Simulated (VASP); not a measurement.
# A VASP study of TaS2 (PBEsol): structure first, properties next

Aim: relax TaS2 with PBEsol, compute its properties on that cell and hold them against experiment. The steps: relaxing cell and atoms (PBEsol), single point with fields (PBEsol), bands along the symmetry lines (PBEsol), density of states (PBEsol), vibrations at Γ (PBEsol), optical spectrum (PBEsol), bands along the symmetry lines (PBEsol + SOC), bands along the symmetry lines (HSE06), bands along the symmetry lines (TB-mBJ) and bands along the symmetry lines (PBEsol), changed input. The start is a cell from a database of measured crystal structures.

Calculated with VASP 6.6.1; PBEsol; plane waves and PAW (Ta_pv, S), in the first sound run; inputs show where later runs differ.

Experimental background.

“Anisotropic, Intermediate Coupling Superconductivity in Cu0.03TaS2” (2008, arxiv:0811.3466) quotes from earlier work for TaS2, 2H (undoped host): lattice constant c (c of pristine TaS2) 1.208 nm [passing remark in the calculation section; source and temperature of the XRD data not …].

For TaS2, 2H (single crystal grown by iodine vapor transport, 300 K), “Multiphonon interactions and collective excitations in charge density wave of transition metal dichalcogenides” (2023, arxiv:2311.02371) gives, by Raman spectroscopy: Raman mode (E2g^2 interlayer mode) about 26 cm⁻¹; Raman mode (E2g^1 in-plane mode) about 290 cm⁻¹; Raman mode (A1g out-of-plane mode) about 404 cm⁻¹.

Most raw output is cut from this account.

## 1. Set-up

Before any relaxation, the start is as follows. Symmetry: P6_3/mmc, No. 194, hexagonal system. Conventional cell: a = 3.314 Å, b = 3.314 Å, c = 12.097 Å, α = 90.00°, β = 90.00°, γ = 120.00°. Nearest to Ta lie 6 S at 2.47 Å. S has 3 Ta at 2.47 Å nearest. Farther neighbours and most contacts between anions are not listed.

Coordinates:

```xyz
6
Lattice="3.3140 0.0000 0.0000 -1.6570 2.8700 0.0000 0.0000 0.0000 12.0970" Properties=species:S:1:pos:R:3 pbc="T T T"
Ta    0.0000    0.0000    3.0242
Ta    0.0000    0.0000    9.0727
S     0.0000    1.9133    1.4662
S     1.6570    0.9567    7.5147
S     0.0000    1.9133    4.5823
S     1.6570    0.9567   10.6308
```

## 2. Relaxing cell and atoms (PBEsol)

Properties are meant for the cell that this level of theory prefers, so cell and atoms are relaxed first (ISIF = 3) until forces and stress are small; EDIFFG sets the threshold. PBEsol restores the gradient expansion of exchange and is tuned for the cells of solids.

The input, INCAR:

```
SYSTEM = TaS2
PREC = Accurate
ENCUT = 400
EDIFF = 1E-06
NELM = 100
ISMEAR = 0
SIGMA = 0.05
LREAL = .FALSE.
ALGO = Normal
GGA = PS
NBANDS = 29
LASPH = .TRUE.
LORBIT = 11
LWAVE = .FALSE.
LCHARG = .FALSE.
KPAR = 4
IBRION = 2
NSW = 60
ISIF = 3
EDIFFG = -0.01
```

The input, POSCAR:

```
TaS2
1.0
    3.3140000000      0.0000000000      0.0000000000
   -1.6570000000      2.8700081881      0.0000000000
    0.0000000000      0.0000000000     12.0970000000
Ta S
2 4
Direct
    0.0000000000      0.0000000000      0.2500000000
    0.0000000000      0.0000000000      0.7500000000
    0.3333333333      0.6666666667      0.1212000000
    0.6666666667      0.3333333333      0.6212000000
    0.3333333333      0.6666666667      0.3788000000
    0.6666666667      0.3333333333      0.8788000000
```

The input, KPOINTS:

```
Automatic mesh
0
Gamma
7 7 2
0 0 0
```

Potentials, in the order of the species: Ta_pv and S (PBE family, release 64).

Run with:

```sh
$ mpirun -np 4 vasp_std
```

Elapsed: 1.9 min, on 4 MPI ranks of Intel Xeon Platinum 8488C (Sapphire Rapids), shared host; peak memory 0.87 GiB.

The k-mesh is coarse for a metal. The bonds form layers, held to each other by dispersion, which PBEsol lacks, so the spacing between them is unreliable. The PAW data sets were made with PBE, which is usual practice but a small mismatch for other functionals. The run keeps the 24 symmetry operations of its start, so it cannot find a distortion of lower symmetry.

Relaxation path:

```csv
step,energy less that of the first step (eV),largest force (eV/Å),pressure (GPa),volume (Å³)
1,0.0000,0.1066,-1.39,115.06
2,0.0074,0.2900,2.45,112.32
3,-0.0060,0.0491,0.11,113.95
4,-0.0071,0.0369,0.02,113.89
5,-0.0072,0.0227,0.03,113.90
6,-0.0072,0.0212,0.03,113.90
7,-0.0073,0.0196,0.04,113.96
8,-0.0075,0.0139,0.05,114.12
9,-0.0079,0.0026,0.08,114.44
10,-0.0081,0.0202,0.14,115.09
11,-0.0081,0.0007,-0.03,115.28
```

```csv
"conventional cell, symmetrised",before,after,change
a (Å),3.314,3.296,-0.5 %
b (Å),3.314,3.296,-0.5 %
c (Å),12.097,12.255,+1.3 %
volume (Å³/atom),19.18,19.21,+0.2 %
```

The atoms that moved most (Å, as changes of fractional coordinates times the final cell):

```csv
atom,dx,dy,dz,length
S4,0.000,0.000,0.020,0.020
S6,0.000,0.000,-0.020,0.020
S5,0.000,0.000,-0.020,0.020
S3,0.000,0.000,0.020,0.020
```

The relaxed structure:

```
Ta S
1.0
     3.29579    0.00000    0.00000
    -1.64789    2.85424    0.00000
     0.00000    0.00000   12.25466
Ta S
2 4
Direct
  0.00000 0.00000 0.25000
  0.00000 0.00000 0.75000
  0.33333 0.66667 0.12281
  0.66667 0.33333 0.62281
  0.33333 0.66667 0.37719
  0.66667 0.33333 0.87719
```

Numbers from this step:

* electrons: 46
* bands: 29
* irreducible k-points: 16
* symmetry operations: 24
* free energy (TOTEN): -49.29 eV
* energy at zero smearing: -49.29 eV
* Fermi energy: 4.609 eV
* pressure: -0.02759 GPa
* metallic: yes
* SCF cycles over all ionic steps: 81

It ends with a largest force of 0.001 eV/Å and a pressure of -0.03 GPa. The volume lies +0.2 % from that of the database's start.

## 3. Single point with fields (PBEsol)

A single point on the relaxed cell gives a clean self-consistent state, with density, ELF and potential written out.

INCAR, as its differences from that of step 2:

```diff
@@ -14,7 +14,5 @@
 LWAVE = .FALSE.
-LCHARG = .FALSE.
-KPAR = 4
-IBRION = 2
-NSW = 60
-ISIF = 3
-EDIFFG = -0.01
+LCHARG = .TRUE.
+ISIF = 2
+LELF = .TRUE.
+LVHAR = .TRUE.
```

The input, POSCAR:

```
TaS2
1.0
    3.2957885858      0.0000000000      0.0000000000
   -1.6478942929      2.8542366408      0.0000000000
    0.0000000000      0.0000000000     12.2546584145
Ta S
2 4
Direct
    0.0000000000      0.0000000000      0.2500000000
    0.0000000000      0.0000000000      0.7500000000
    0.3333333333      0.6666666667      0.1228084195
    0.6666666667      0.3333333333      0.6228084195
    0.3333333333      0.6666666667      0.3771915805
    0.6666666667      0.3333333333      0.8771915805
```

KPOINTS is that of step 2.

Run with:

```sh
$ mpirun -np 4 vasp_std
```

Elapsed: 24 s, on 4 MPI ranks; peak memory 0.54 GiB; 93 s of CPU time.

This step gave:

```
SCF cycles : 14
bands      : 32
pressure   : -0.03037 GPa
```

Valence electrons inside each PAW sphere by angular momentum. Sphere charges, by row:

```csv
atom,s (e),p (e),d (e),tot (e)
Ta1,0.302,6.223,2.337,8.862
Ta2,0.302,6.223,2.337,8.862
S3,1.347,2.364,0,3.711
S4,1.347,2.364,0,3.711
S5,1.347,2.364,0,3.711
S6,1.347,2.364,0,3.711
```

Electrostatic potential energy in the ac plane at fractional y = 0.000, with atoms of Ta within 0.2 Å of it. With pseudopotentials it is smooth inside the atoms' cores, unlike the true potential.

Ten even steps from '0' (-22 eV) to '9' (6 eV), each cell a mean:
```
99999999999999999
99999988888899999
88888876667788899
55667777777777665
11234577887754321
00012357887532100
00012467887642100
33345677777765433
77778776667778877
99999877777789999
99999999889999999
99999999999999999
99999999999999999
99999988888899999
89988877666788888
55667777777777665
11234577887754321
00012357887532100
00012467887642100
33345677777765433
77788777666778777
99999877777789999
99999999889999999
99999999999999999
```
Columns run along a (3.3 Å; values clipped at the 3rd and 97th percentile), rows up along c (12.3 Å). Atoms in or near the plane, at fractional coordinates: Ta at (0.00, 0.25), Ta at (0.00, 0.75).

Valence density in the ac plane at fractional y = 0.000, with atoms of Ta within 0.2 Å of it. It is the smooth field of the valence electrons, not physical close to the nuclei.

Values in e/Å³, 24 rows by 14 columns, each cell a mean:
```
0.0 0.0 0.0 0.0 0.1 0.1 0.1 0.1 0.1 0.1 0.1 0.0 0.0 0.0
0.0 0.1 0.1 0.1 0.2 0.2 0.3 0.3 0.2 0.2 0.1 0.1 0.1 0.1
0.1 0.1 0.2 0.2 0.3 0.4 0.5 0.5 0.5 0.4 0.3 0.2 0.1 0.1
0.3 0.3 0.3 0.3 0.4 0.4 0.5 0.5 0.5 0.4 0.3 0.3 0.3 0.3
2.0 1.7 1.2 0.7 0.4 0.3 0.3 0.3 0.3 0.3 0.4 0.8 1.3 1.8
4.1 3.7 2.8 1.6 0.6 0.3 0.2 0.2 0.2 0.3 0.8 1.8 3.0 3.9
3.6 3.2 2.3 1.3 0.5 0.3 0.3 0.2 0.3 0.3 0.6 1.4 2.5 3.3
1.0 0.9 0.7 0.5 0.4 0.4 0.4 0.4 0.4 0.4 0.4 0.5 0.7 0.9
0.2 0.2 0.2 0.3 0.3 0.4 0.5 0.5 0.5 0.4 0.3 0.3 0.2 0.2
0.1 0.1 0.1 0.2 0.2 0.3 0.4 0.4 0.4 0.3 0.2 0.2 0.1 0.1
0.0 0.0 0.1 0.1 0.1 0.1 0.2 0.2 0.2 0.1 0.1 0.1 0.0 0.0
0.0 0.0 0.0 0.0 0.0 0.1 0.1 0.1 0.1 0.1 0.0 0.0 0.0 0.0
0.0 0.0 0.0 0.0 0.1 0.1 0.1 0.1 0.1 0.1 0.1 0.0 0.0 0.0
0.0 0.1 0.1 0.1 0.2 0.2 0.3 0.3 0.2 0.2 0.1 0.1 0.1 0.1
0.1 0.1 0.2 0.2 0.3 0.4 0.5 0.5 0.5 0.4 0.3 0.2 0.1 0.1
0.3 0.3 0.3 0.3 0.4 0.4 0.5 0.5 0.5 0.4 0.3 0.3 0.3 0.3
2.0 1.7 1.2 0.7 0.4 0.3 0.3 0.3 0.3 0.3 0.4 0.8 1.3 1.8
4.1 3.7 2.8 1.6 0.6 0.3 0.2 0.2 0.2 0.3 0.8 1.8 3.0 3.9
3.6 3.2 2.3 1.3 0.5 0.3 0.3 0.2 0.3 0.3 0.6 1.4 2.5 3.3
1.0 0.9 0.7 0.5 0.4 0.4 0.4 0.4 0.4 0.4 0.4 0.5 0.7 0.9
0.2 0.2 0.2 0.3 0.3 0.4 0.5 0.5 0.5 0.4 0.3 0.3 0.2 0.2
0.1 0.1 0.1 0.2 0.2 0.3 0.4 0.4 0.4 0.3 0.2 0.2 0.1 0.1
0.0 0.0 0.1 0.1 0.1 0.1 0.2 0.2 0.2 0.1 0.1 0.1 0.0 0.0
0.0 0.0 0.0 0.0 0.0 0.1 0.1 0.1 0.1 0.1 0.0 0.0 0.0 0.0
```
Columns run along a (3.3 Å), rows up along c (12.3 Å). Atoms in or near the plane, at fractional coordinates: Ta at (0.00, 0.25), Ta at (0.00, 0.75).

ELF in the ac plane at fractional y = 0.000, with atoms of Ta within 0.2 Å of it. It is the smooth field of the valence electrons, not physical close to the nuclei.

Ten even steps from '_' (0.01) to '@' (0.77), each cell a mean:
```
__________..::--------::..________
____..::==**##%%@@@@%%##**==::..__
....::==**%%@@@@@@@@@@@@%%**==::..
..::::--++##%%@@@@@@@@%%##++--::::
========----==**####**==----======
____::==++--::::====::::--++==::__
....--++==--::--====--::--==++--..
----------==**%%%%%%%%**==--------
....::--**%%@@@@@@@@@@@@%%**--::..
....::--++##@@@@@@@@@@@@##++--::..
______..::==**########**==::..____
______________........____________
__________..::--------::..________
____..::==**##%%@@@@%%##**==::..__
....::==**%%@@@@@@@@@@@@%%**==::..
..::::--++##%%@@@@@@@@%%##++--::::
========----==**####**==----======
____::==++--::::====::::--++==::__
....--++==--::--====--::--==++--..
----------==**%%%%%%%%**==--------
....::--**%%@@@@@@@@@@@@%%**--::..
....::--++##@@@@@@@@@@@@##++--::..
______..::==**########**==::..____
______________........____________
```
Columns run along a (3.3 Å), rows up along c (12.3 Å). Atoms in or near the plane, at fractional coordinates: Ta at (0.00, 0.25), Ta at (0.00, 0.75).

In this run the pressure is -0.03 GPa, small enough to go on.

## 4. Bands along the symmetry lines (PBEsol)

Levels along the symmetry lines show where the bands peak and cross; KPOINTS_OPT computes them in the converged potential.

The input, INCAR:

```
SYSTEM = TaS2
PREC = Accurate
ENCUT = 400
EDIFF = 1E-06
NELM = 100
ISMEAR = 0
SIGMA = 0.05
LREAL = .FALSE.
ALGO = Normal
GGA = PS
NBANDS = 39
LASPH = .TRUE.
LORBIT = 11
LWAVE = .FALSE.
LCHARG = .FALSE.
KPAR = 4
```

POSCAR is that of step 3.

KPOINTS is that of step 3.

The input, KPOINTS_OPT:

```
Line mode
16
Line-mode
Reciprocal
  0.00000000   0.00000000   0.00000000 GAMMA
  0.50000000   0.00000000   0.00000000 M

  0.50000000   0.00000000   0.00000000 M
  0.33333333   0.33333333   0.00000000 K

  0.33333333   0.33333333   0.00000000 K
  0.00000000   0.00000000   0.00000000 GAMMA

  0.00000000   0.00000000   0.00000000 GAMMA
  0.00000000   0.00000000   0.50000000 A

  0.00000000   0.00000000   0.50000000 A
  0.50000000   0.00000000   0.50000000 L

  0.50000000   0.00000000   0.50000000 L
  0.33333333   0.33333333   0.50000000 H

  0.33333333   0.33333333   0.50000000 H
  0.00000000   0.00000000   0.50000000 A

  0.50000000   0.00000000   0.50000000 L
  0.50000000   0.00000000   0.00000000 M

  0.33333333   0.33333333   0.00000000 K
  0.33333333   0.33333333   0.50000000 H
```

Run with:

```sh
$ mpirun -np 4 vasp_std
```

Run time: 1.7 min. Hardware: 4 MPI ranks; peak memory 0.99 GiB.

Spin-orbit coupling is off here; with elements this heavy it splits and shifts levels by tenths of an eV or more.

This step gave:

```yaml
bands: 39
pressure: -0.02941 GPa
```

The electronic bands at the labelled points (eV, zero at the Fermi level; # counts the bands kept):

```csv
point,#9,#10,#11,#12,#13,#14,#15,#16
Γ,-1.24,-1.21,-1.21,-0.29,0.58,1.67,3.28,3.28
0.53 of the way,-1.83,-1.72,-1.60,-0.64,-0.25,0.04,2.78,3.13
M,-2.21,-1.29,-1.06,-0.98,-0.45,-0.12,3.78,3.83
0.47 of the way,-2.55,-2.19,-2.04,-1.22,0.05,0.31,3.35,3.41
K,-3.03,-2.51,-1.86,-1.86,0.74,0.74,2.48,2.51
0.53 of the way,-1.98,-1.88,-1.34,-0.55,-0.01,-0.01,2.56,3.06
Γ,-1.24,-1.21,-1.21,-0.29,0.58,1.67,3.28,3.28
0.47 of the way,-1.24,-1.22,-1.22,-0.73,0.90,1.60,3.29,3.29
A,-1.23,-1.23,-1.23,-1.23,1.34,1.34,3.32,3.32
0.47 of the way,-1.79,-1.79,-1.22,-1.22,0.17,0.17,3.09,3.09
L,-1.67,-1.67,-1.17,-1.17,-0.21,-0.21,3.80,3.80
0.47 of the way,-2.38,-2.38,-1.65,-1.65,0.22,0.22,3.38,3.38
H,-2.76,-2.76,-1.83,-1.83,0.76,0.76,2.50,2.50
0.47 of the way,-2.04,-2.04,-1.06,-1.06,-0.11,-0.11,2.93,2.93
A,-1.23,-1.23,-1.23,-1.23,1.34,1.34,3.32,3.32
jump to L,-1.67,-1.67,-1.17,-1.17,-0.21,-0.21,3.80,3.80
0.53 of the way,-2.07,-1.26,-1.20,-1.09,-0.35,-0.14,3.78,3.82
M,-2.21,-1.29,-1.06,-0.98,-0.45,-0.12,3.78,3.83
jump to K,-3.03,-2.51,-1.86,-1.86,0.74,0.74,2.48,2.51
0.53 of the way,-2.94,-2.59,-1.84,-1.84,0.75,0.75,2.49,2.51
H,-2.76,-2.76,-1.83,-1.83,0.76,0.76,2.50,2.50
```

Of the projections kept (Ta, S), the largest for each band there; the rest of the weight can lie on other orbitals:

```csv
point,#9,#10,#11,#12,#13,#14,#15,#16
Γ,S 0.58,S 0.57,S 0.57,S 0.95,Ta 0.85,Ta 0.72,Ta 0.66,Ta 0.66
M,S 0.78,S 0.88,S 0.86,S 0.82,Ta 0.79,Ta 0.69,Ta 0.99,Ta 0.98
K,S 0.87,S 0.87,S 0.72,S 0.72,Ta 0.80,Ta 0.80,Ta 0.96,Ta 0.97
Γ,S 0.58,S 0.57,S 0.57,S 0.95,Ta 0.85,Ta 0.72,Ta 0.66,Ta 0.66
A,S 0.58,S 0.58,S 0.58,S 0.58,Ta 0.69,Ta 0.69,Ta 0.61,Ta 0.61
L,S 0.76,S 0.76,S 0.87,S 0.87,Ta 0.68,Ta 0.68,Ta 0.98,Ta 0.98
```

There is no gap at this level.

## 5. Density of states (PBEsol)

Here the states are counted by energy and projected on the atoms. The mesh is finer than in the run before.

INCAR, as its differences from that of step 4:

```diff
@@ -5,3 +5,3 @@
 NELM = 100
-ISMEAR = 0
+ISMEAR = -5
 SIGMA = 0.05
@@ -16 +16,2 @@
 KPAR = 4
+NEDOS = 2001
```

POSCAR is that of step 4.

The input, KPOINTS:

```
Automatic mesh
0
Gamma
10 10 3
0 0 0
```

Run with:

```sh
$ mpirun -np 4 vasp_std
```

Run time: 31 s. Hardware: 4 MPI ranks; peak memory 0.96 GiB; 2 min of CPU time.

The DOS at the Fermi level is high for the number of transition-metal atoms. It is one value on this mesh and may be a narrow spike; if it stands, a magnetic instability is possible, which a run without spin can't show. With tetrahedra the forces and stress of a metal are not exact derivatives of the energy.

Numbers from this step:

```yaml
irreducible_k_points: 28
fermi_energy: 4.627 eV
pressure: -0.07795 GPa
dos_at_the_fermi_level: 5.610 states/eV/cell
```

The density of states has structure finer than the step of the table below, so its rows give means over 0.5 eV, whole bins alone (the curve runs from -12.0 to 3.40 eV). Peaks (eV: height): total -3.88: 10.2, -3.73: 10.2, -1.92: 11.7, 3.25: 10.6; S p -3.88: 3.47, -3.73: 3.45, -2.82: 3.55, -1.92: 4.86; Ta d -2.82: 1.86, -1.92: 2.02, -0.12: 3.20, 3.33: 5.32; Ta p -3.88: 0.255, -3.73: 0.282, -2.67: 0.19, -1.92: 0.277; S s -4.25: 0.239, -3.73: 0.379, -1.92: 0.0675, 3.33: 0.136.

States under -12.0 eV and over 3.4 eV are left out. Density of states against energy, zero at the Fermi level; means over each step; values in states/eV/cell:

```csv
energy (eV),total,S p,Ta d,Ta p,S s,Ta s
-7.0,0,0,0,0,0,0
-6.5,0.00198,5.1e-4,1.8e-4,2.7e-6,8.0e-5,1.7e-4
-6.0,0.709,0.203,0.0597,0.00696,0.0182,0.0586
-5.5,3.88,1.16,0.413,0.0550,0.0680,0.258
-5.0,4.41,1.37,0.644,0.0579,0.0725,0.185
-4.5,4.05,1.36,0.509,0.0810,0.110,0.109
-4.0,5.47,1.82,0.771,0.130,0.210,0.160
-3.5,3.53,1.22,0.574,0.0783,0.110,0.0568
-3.0,6.13,2.36,1.18,0.121,0.0452,0.0226
-2.5,4.72,1.83,0.943,0.104,0.0241,0.0193
-2.0,6.32,2.62,1.09,0.157,0.0360,0.0196
-1.5,5.62,2.62,0.659,0.162,0.0550,0.00955
-1.0,2.53,1.28,0.215,0.0712,0.0404,4.4e-4
-0.5,1.60,0.473,0.433,0.0458,0.0150,0.00563
0.0,4.83,0.706,2.21,0.0765,0.0378,0.0225
0.5,1.76,0.259,0.869,0.0119,0.0145,0.0103
1.0,0.383,0.0664,0.185,0.00120,0.00787,0.00479
1.5,0.0915,0.0166,0.0448,1.2e-4,0.00261,0.00178
2.0,0,0,0,0,0,0
2.5,0.491,0.0539,0.251,0.00207,0.00687,0.00712
3.0,5.05,0.738,2.57,0.0290,0.0551,0.0404
```

The finer mesh and the other smearing move the Fermi level by +0.02 eV from the 7×7×2 run, a small shift, which tests the Fermi level alone. Of the states within 0.3 eV of the Fermi level, the largest shares in the PAW spheres are Ta d 46 % and S p 15 %. The rest lies in smaller channels or between the spheres.

## 6. Vibrations at Γ (PBEsol)

Zone-centre modes test whether the atoms sit at a minimum within this cell. IBRION = 8 takes the force constants from linear response, which needs tightly converged orbitals.

The input, INCAR:

```
SYSTEM = TaS2
PREC = Accurate
ENCUT = 400
EDIFF = 1E-08
NELM = 100
ISMEAR = 1
SIGMA = 0.2
LREAL = .FALSE.
ALGO = Normal
GGA = PS
NBANDS = 29
LASPH = .TRUE.
LORBIT = 11
LWAVE = .FALSE.
LCHARG = .FALSE.
KPAR = 4
IBRION = 8
ISIF = 2
```

POSCAR is that of step 5.

The input, KPOINTS:

```
Automatic mesh
0
Gamma
11 11 3
0 0 0
```

Run with:

```sh
$ mpirun -np 4 vasp_std
```

The job ended after 13 min (4 MPI ranks; peak memory 3.4 GiB).

Energies printed during the response cycles are not total energies of the cell.

Numbers from this step:

```yaml
bands: 29
irreducible_k_points: 32
pressure_of_the_cell: -0.07051 GPa
largest_force_of_the_cell: 0.02494 eV/Å
fermi_energy: 4.632 eV
```

The modes at Γ (shares of kinetic energy by element, %):

```csv
mode,frequency (cm⁻¹),symmetry,Ta %,S %
1,-0.2,acoustic,74,26
2,-0.2,acoustic,74,26
3,-0.1,acoustic,74,26
4,18.2,E2g,74,26
5,18.2,E2g,74,26
6,27.6,Bg,75,25
7,224.7,E1g,0,100
8,224.7,E1g,0,100
9,227.7,E2u,0,100
10,227.7,E2u,0,100
11,286.6,E2g,26,74
12,286.6,E2g,26,74
13,291.4,E1u,26,74
14,291.4,E1u,26,74
15,352.3,A2u,26,74
16,376.7,Bg,25,75
17,388.3,Bu,0,100
18,391.8,A1g,0,100
```

Displacements in mode 4 (18.2 cm⁻¹), the largest set to 1:
```
Ta1  0.00  1.00  0.00
Ta2  0.00 -1.00  0.00
S3   0.00  0.99  0.00
S4   0.00 -0.99  0.00
S5   0.00  0.99  0.00
S6   0.00 -0.99  0.00
```

Displacements in mode 18 (391.8 cm⁻¹), the largest set to 1:
```
Ta1  0.00  0.00  0.00
Ta2  0.00  0.00  0.00
S3   0.00  0.00 -1.00
S4   0.00  0.00 -1.00
S5   0.00  0.00  1.00
S6   0.00  0.00  1.00
```

The three acoustic modes lie within 0.2 cm⁻¹ of zero, and all others are real. By the characters of their eigenvectors the optical modes sort into (cm⁻¹) Raman active: E2g 18, E1g 225, E2g 287, A1g 392; infrared active: E1u 291, A2u 352; silent: Bg 28, E2u 228, Bg 377, Bu 388. B labels carry no number here, since it depends on the setting of the axes. With a centre of inversion no mode is active in both.

(Continued in part 2 of 2.)

[Lines on the potential files, build, host, timing and source positions are cut from VASP's logs without a mark.]

[Logs are printed without paths, hosts, clocks, repeated set-up lines and the standing remarks that a program may print on its own settings, such as how far it seeks lower states.]

[Hosts, paths, dates, database ids (printed as entryN), source tags and the programs' standing remarks are cut or masked in the printed files.]

[A measured line is paired with the nearest computed mode of its activity, which favours agreement.]

[In band tables of VASP the shares of atoms and orbitals are scaled to a sum of 1 inside the atoms' spheres.]
